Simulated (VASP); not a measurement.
# BaScO2F (P4/mmm) in VASP: single point with BLYP

Aim: the single point of BaScO2F with BLYP.

All numbers are computed with VASP 6.6.1; they aren't measurements. Logs are shortened: lines on timing, memory, paths and dates and some standing lists are left out, and cuts for length are marked.

**1. The cell of the first run**

It takes space group P4/mmm (No. 123, tetragonal). Conventional cell: a = 4.207 Å, b = 4.207 Å, c = 4.211 Å, α = 90.00°, β = 90.00°, γ = 90.00°. Ba (site symmetry 4/mmm) has 4 F at 2.97 Å and 8 O at 2.98 Å and 8 Sc at 3.64 Å within 3.9 Å. Sc (site symmetry 4/mmm) has 4 O at 2.10 Å and 2 F at 2.11 Å within 2.8 Å. O (site symmetry mmm) has 2 Sc at 2.10 Å within 2.8 Å. F (site symmetry 4/mmm) has 2 Sc at 2.11 Å within 2.8 Å.

**2. Single point, BLYP**

The input, INCAR:

```
AGGAC = 1.0
AGGAX = 1.0
ALDAC = 0.0
ALDAX = 1.0
ALGO = Normal
EDIFF = 1E-6
ENCUT = 1350
GGA = B5
GGA_COMPAT = F
ISIF = 2
ISMEAR = 0
LASPH = T
LCHARG = F
LREAL = F
LWAVE = F
NBANDS = 28
NELM = 120
PREC = Accurate
SIGMA = 0.01
```

The input, KPOINTS:

```
k-points
0
Gamma
  6 6 6
```

The input, POSCAR:

```
BaScO2F
1.0
    4.2069470000      0.0000000000      0.0000000000
    0.0000000000      4.2069470000      0.0000000000
    0.0000000000      0.0000000000      4.2114130000
Ba Sc O F
1 1 2 1
Direct
    0.5000000000      0.5000000000      0.5000000000
    0.0000000000      0.0000000000      0.0000000000
    0.5000000000      0.0000000000      0.0000000000
    0.0000000000      0.5000000000      0.0000000000
    0.0000000000      0.0000000000      0.5000000000
```

Potentials or basis: VASP PAW PBE potentials, release 64 (Ba_sv, Sc_sv, O_h, F_h).

The run is started by

```console
> cat potpaw_PBE.64/Ba_sv/POTCAR potpaw_PBE.64/Sc_sv/POTCAR potpaw_PBE.64/O_h/POTCAR potpaw_PBE.64/F_h/POTCAR > POTCAR
> mpirun -np 1 vasp_std > vasp.out
```

OUTCAR:

```text
EDIFF = 1E-6
   ENCUT = 1350
   GGA = B5
   ISIF = 2
   ISMEAR = 0
   LASPH = T
   LREAL = F
   NELM = 120
   PREC = Accurate

 ion  position               nearest neighbor table
   1  0.500  0.500  0.500-   5 2.97   5 2.97   5 2.97   5 2.97   4 2.98   3 2.98   4 2.98   3 2.98
                             4 2.98   3 2.98   4 2.98   3 2.98   2 3.64   2 3.64   2 3.64   2 3.64
   2  0.000  0.000  0.000-   3 2.10   4 2.10   4 2.10   3 2.10   5 2.11   5 2.11   1 3.64   1 3.64
                             1 3.64   1 3.64   1 3.64   1 3.64   1 3.64   1 3.64
   3  0.500  0.000  0.000-   2 2.10   2 2.10   1 2.98   1 2.98   1 2.98   1 2.98
   4  0.000  0.500  0.000-   2 2.10   2 2.10   1 2.98   1 2.98   1 2.98   1 2.98
   5  0.000  0.000  0.500-   2 2.11   2 2.11   1 2.97   1 2.97   1 2.97   1 2.97

  LATTYP: Found a simple tetragonal cell.
 ALAT       =     4.2069470000
 C/A-ratio  =     1.0010615774

  Lattice vectors:

 A1 = (   4.2069470000,   0.0000000000,   0.0000000000)
 A2 = (   0.0000000000,   4.2069470000,   0.0000000000)
 A3 = (   0.0000000000,   0.0000000000,   4.2114130000)

Analysis of symmetry for initial positions (statically):
=====================================================================
 Subroutine PRICEL returns:
 Original cell was already a primitive cell.

 Routine SETGRP: Setting up the symmetry group for a
 simple tetragonal supercell.

 Subroutine GETGRP returns: Found 16 space group operations
 (whereof 16 operations were pure point group operations)
 out of a pool of 16 trial point group operations.

The static configuration has the point symmetry D_4h.

Analysis of symmetry for dynamics (positions and initial velocities):
=====================================================================
 Subroutine PRICEL returns:
 Original cell was already a primitive cell.

 Routine SETGRP: Setting up the symmetry group for a
 simple tetragonal supercell.

 Subroutine GETGRP returns: Found 16 space group operations
 (whereof 16 operations were pure point group operations)
 out of a pool of 16 trial point group operations.

The dynamic configuration has the point symmetry D_4h.

 Subroutine INISYM returns: Found 16 space group operations
 (whereof 16 operations are pure point group operations),
 and found     1 'primitive' translations

----------------------------------------------------------------------------------------

                                     Primitive cell

  volume of cell :      74.5353

  direct lattice vectors                    reciprocal lattice vectors
     4.206947000  0.000000000  0.000000000     0.237702068  0.000000000  0.000000000
     0.000000000  4.206947000  0.000000000     0.000000000  0.237702068  0.000000000
     0.000000000  0.000000000  4.211413000     0.000000000  0.000000000  0.237449996

  length of vectors
     4.206947000  4.206947000  4.211413000     0.237702068  0.237702068  0.237449996

  position of ions in fractional coordinates (direct lattice)
     0.500000000  0.500000000  0.500000000
     0.000000000  0.000000000  0.000000000
     0.500000000  0.000000000  0.000000000
     0.000000000  0.500000000  0.000000000
     0.000000000  0.000000000  0.500000000

  ion indices of the primitive-cell ions
   primitive index   ion index
                 1           1
                 2           2
                 3           3
                 4           4
                 5           5

----------------------------------------------------------------------------------------

 KPOINTS: k-points

Automatic generation of k-mesh.
 Grid dimensions read from file:
 generate k-points for:    6    6    6

 Generating k-lattice:

  Cartesian coordinates                     Fractional coordinates (reciprocal lattice)
     0.039617011  0.000000000  0.000000000     0.166666667  0.000000000  0.000000000
     0.000000000  0.039617011  0.000000000     0.000000000  0.166666667  0.000000000
     0.000000000  0.000000000  0.039574999     0.000000000  0.000000000  0.166666667

  Length of vectors
     0.039617011  0.039617011  0.039574999

  Shift w.r.t. Gamma in fractional coordinates (k-lattice)
     0.000000000  0.000000000  0.000000000

 Subroutine IBZKPT returns following result:
 ===========================================

 Found     40 irreducible k-points:

 Following reciprocal coordinates:
            Coordinates               Weight
  0.000000  0.000000  0.000000      1.000000
  0.166667  0.000000  0.000000      4.000000
  0.333333  0.000000  0.000000      4.000000
  0.500000  0.000000  0.000000      2.000000
  0.166667  0.166667  0.000000      4.000000
  0.333333  0.166667  0.000000      8.000000
[... 16 lines left out ...]
  0.333333  0.000000  0.333333      8.000000
  0.500000  0.000000  0.333333      4.000000
 [... further k-points ...]
   k-points           NKPTS =     40   k-points in BZ     NKDIM =     40   number of bands    NBANDS=     28
   number of dos      NEDOS =    301   number of ions     NIONS =      5
   total plane-waves  NPLWV = 125000
   dimension x,y,z NGX =    50 NGY =   50 NGZ =   50
   dimension x,y,z NGXF=   100 NGYF=  100 NGZF=  100
   ions per type =               1   1   2   1
   NGX,Y,Z   is equivalent  to a cutoff of  19.76, 19.76, 19.74 a.u.
   NGXF,Y,Z  is equivalent  to a cutoff of  39.52, 39.52, 39.48 a.u.
 SYSTEM =  unknown system
   PREC   = accura    normal or accurate (medium, high low for compatibility)
   ISTART =      0    job   : 0-new  1-cont  2-samecut
   ICHARG =      2    charge: 1-file 2-atom 10-const
   ISPIN  =      1    spin polarized calculation?
   LNONCOLLINEAR =      F non collinear calculations
   LSORBIT =      F    spin-orbit coupling
   LASPH  =      T    aspherical Exc in radial PAW
   ENCUT  = 1350.0 eV  99.22 Ry    9.96 a.u.  12.60 12.60 12.62*2*pi/ulx,y,z
   NELM   =    120;   NELMIN=  2; NELMDL= -5     # of ELM steps
   EDIFF  = 0.1E-05   stopping-criterion for ELM
   LREAL  =      F    real-space projection
   EDIFFG = 0.1E-04   stopping-criterion for IOM
   NSW    =      0    number of steps for IOM
   IBRION =     -1    ionic relax: 0-MD 1-quasi-New 2-CG
   NFREE  =      0    steps in history (QN), initial steepest desc. (CG)
   ISIF   =      2    stress and relaxation
   ISYM   =      2    0-nonsym 1-usesym 2-fastsym
   POTIM  = 0.5000    time-step for ionic-motion
   TEBEG  =    0.0;   TEEND  =   0.0 temperature during run
   PSTRESS=    0.0 pullay stress
   NELECT =      40.0000    total number of electrons
   NUPDOWN=      -1.0000    fix difference up-down
   EMIN   =  10.00;   EMAX   =-10.00  energy-range for DOS
   EFERMI =   0.00;   METHOD = LEGACY
   ISMEAR =     0;   SIGMA  =   0.01  broadening in eV -4-tet -1-fermi 0-gaus
   EFERMI_NEDOS =   21; number of points for ismear=-14 and -15
   IALGO  =     38    algorithm
   IMIX   =      4    mixing-type and parameters
     AMIX     =   0.40;   BMIX     =  1.00
     AMIX_MAG =   1.60;   BMIX_MAG =  1.00
  volume/ion in A,a.u.               =      14.91       100.60
  Fermi-wavevector in a.u.,A,eV,Ry     =   1.330375  2.514045 24.080932  1.769899
  Thomas-Fermi vector in A             =   2.459467
   LORBIT       =      0    0 simple, 1 ext, 2 COOP (PROOUT), +10 PAW based schemes
   GGA     = B5    functional components
   LHFCALC =     F    Hartree Fock is set to
   AEXX    =    0.0000 exact exchange contribution
   IVDW    =     0    specifies the selected vdW correction
   LEPSILON=     F    determine dielectric tensor
   LRPA    =     F    only Hartree local field effects (RPA)
 non-spin polarized calculation
 Gauss-broadening in eV      SIGMA  =   0.01
  energy-cutoff  :     1350.00
  volume of cell :       74.54
 maximum number of plane-waves:      8480
   NGX = 25   NGY = 25   NGZ = 25

 number of electron      40.0000001 magnetization

 Free energy of the ion-electron system (eV)
  ---------------------------------------------------
  ext. energy  EPLUGINS =         0.00000000
  ---------------------------------------------------
  free energy    TOTEN  =       -35.38185526 eV

  energy without entropy =      -35.38185526  energy(sigma->0) =      -35.38185526

 E-fermi :   3.6448     XC(G=0):  -9.9319

 val. band max:        3.5585299763   @ k =   0.5000   0.5000   0.5000
 cond. band min:       6.5596135452   @ k =   0.0000   0.0000   0.0000
 fundamental gap:      3.0010835689
 Fermi energy:         3.6448179486

 k-point     1 :       0.0000    0.0000    0.0000
  band No.  band energies     occupation
      1     -44.4631      2.00000
      2     -23.5151      2.00000
      3     -23.1413      2.00000
      4     -23.1413      2.00000
      5     -22.8032      2.00000
      6     -20.6123      2.00000
[... 20 lines left out ...]
     27       9.0073      0.00000
     28       9.2483      0.00000

 k-point     2 :       0.1667    0.0000    0.0000
  band No.  band energies     occupation
      1     -44.4628      2.00000
      2     -23.5144      2.00000
      3     -23.1788      2.00000
      4     -23.1406      2.00000
      5     -22.7688      2.00000
      6     -20.6304      2.00000
[... 20 lines left out ...]
     27       9.2883      0.00000
     28       9.8083      0.00000

 k-point     3 :       0.3333    0.0000    0.0000
  band No.  band energies     occupation
      1     -44.4620      2.00000
      2     -23.5130      2.00000
      3     -23.2445      2.00000
      4     -23.1391      2.00000
      5     -22.7074      2.00000
      6     -20.6681      2.00000
[... 20 lines left out ...]
     27       9.8900      0.00000
     28      10.4163      0.00000

 k-point     4 :       0.5000    0.0000    0.0000
  band No.  band energies     occupation
      1     -44.4616      2.00000
      2     -23.5122      2.00000
      3     -23.2744      2.00000
      4     -23.1384      2.00000
      5     -22.6785      2.00000
      6     -20.6878      2.00000
[... 578 lines left out ...]
     27       9.9406      0.00000
     28      10.2724      0.00000

 k-point    23 :       0.3333    0.0000    0.3333
  band No.  band energies     occupation
      1     -44.4597      2.00000
      2     -23.8855      2.00000
      3     -23.2195      2.00000
      4     -23.1366      2.00000
      5     -22.6910      2.00000
      6     -20.0933      2.00000
[... 20 lines left out ...]
     27      10.4266      0.00000
     28      10.5360      0.00000

 k-point    24 :       0.5000    0.0000    0.3333
  band No.  band energies     occupation
      1     -44.4593      2.00000
      2     -23.8779      2.00000
      3     -23.2454      2.00000
      4     -23.1359      2.00000
      5     -22.6830      2.00000
      6     -20.1053      2.00000
[... 20 lines left out ...]
     27      10.6943      0.00000
     28      11.2209      0.00000

 [... further k-points ...]
[... 5 lines left out ...]
  --------------------------------------------------------------------------------------
  -------------------------------------------------------------------------------------
  Total        1.5628140      1.5628140      1.5925624      0.0000000     -0.0000000      0.0000000
  in kB       33.5935553     33.5935553     34.2330137      0.0000000     -0.0000000      0.0000000
  external PRESSURE =      33.8067081 kB  Pullay stress =       0.0000000 kB

 VOLUME and BASIS-vectors are now :
 -----------------------------------------------------------------------------
  energy-cutoff  :     1350.00
  volume of cell :       74.54
      direct lattice vectors                 reciprocal lattice vectors
     4.206947000  0.000000000  0.000000000     0.237702068  0.000000000  0.000000000
     0.000000000  4.206947000  0.000000000     0.000000000  0.237702068  0.000000000
     0.000000000  0.000000000  4.211413000     0.000000000  0.000000000  0.237449996

 POSITION                                       TOTAL-FORCE (eV/Angst)
 -----------------------------------------------------------------------------------
      2.10347      2.10347      2.10571         0.000000      0.000000      0.000000
      0.00000      0.00000      0.00000         0.000000      0.000000      0.000000
      2.10347      0.00000      0.00000         0.000000      0.000000      0.000000
      0.00000      2.10347      0.00000         0.000000      0.000000      0.000000
      0.00000      0.00000      2.10571         0.000000      0.000000      0.000000
 -----------------------------------------------------------------------------------
    total drift:                                0.000000      0.000000     -0.000000

  FREE ENERGIE OF THE ION-ELECTRON SYSTEM (eV)
  ---------------------------------------------------
  free  energy   TOTEN  =       -35.3818552623 eV

  energy  without entropy=      -35.3818552623  energy(sigma->0) =      -35.38185526
```

Wall time 6.7 min (1 thread of Intel Xeon Platinum 8259CL at 2.50GHz (Skylake/Cascade Lake), shared host); peak memory 0.6 GiB.

Results:

```
Free energy            : -35.3819 eV
Pressure               : 3.4 GPa
Band gap on the k mesh : 3.00 eV (least direct gap 3.37 eV)
```

Levels at points of the mesh, in eV from the valence-band top:
| k point | band 17 | band 18 | band 19 | band 20 | band 21 | band 22 | band 23 | band 24 |
| --- | --- | --- | --- | --- | --- | --- | --- | --- |
| (0.00, 0.00, 0.00) | -1.12 | -1.08 | -0.37 | -0.37 | 3.00 | 3.00 | 3.25 | 3.45 |
| (0.50, 0.00, 0.00) | -1.69 | -1.68 | -1.47 | -1.13 | 3.32 | 4.66 | 4.82 | 4.94 |
| (0.50, 0.50, 0.00) | -2.85 | -2.33 | -2.33 | -0.09 | 4.28 | 4.67 | 4.67 | 5.38 |
| (0.00, 0.00, 0.50) | -2.17 | -1.88 | -0.51 | -0.51 | 3.65 | 4.03 | 4.03 | 5.35 |
| (0.50, 0.00, 0.50) | -1.80 | -1.20 | -1.15 | -0.93 | 3.79 | 4.95 | 4.96 | 5.72 |
| (0.50, 0.50, 0.50) | -2.27 | -1.31 | -1.31 | 0.00 | 4.36 | 5.08 | 5.08 | 5.45 |

Caveat: the cell stands under pressure; the PAW data sets were made with another functional, which shifts forces and pressure a little; spin-orbit coupling is left out, which moves the levels of the heavy elements. A k mesh can miss the band edges.
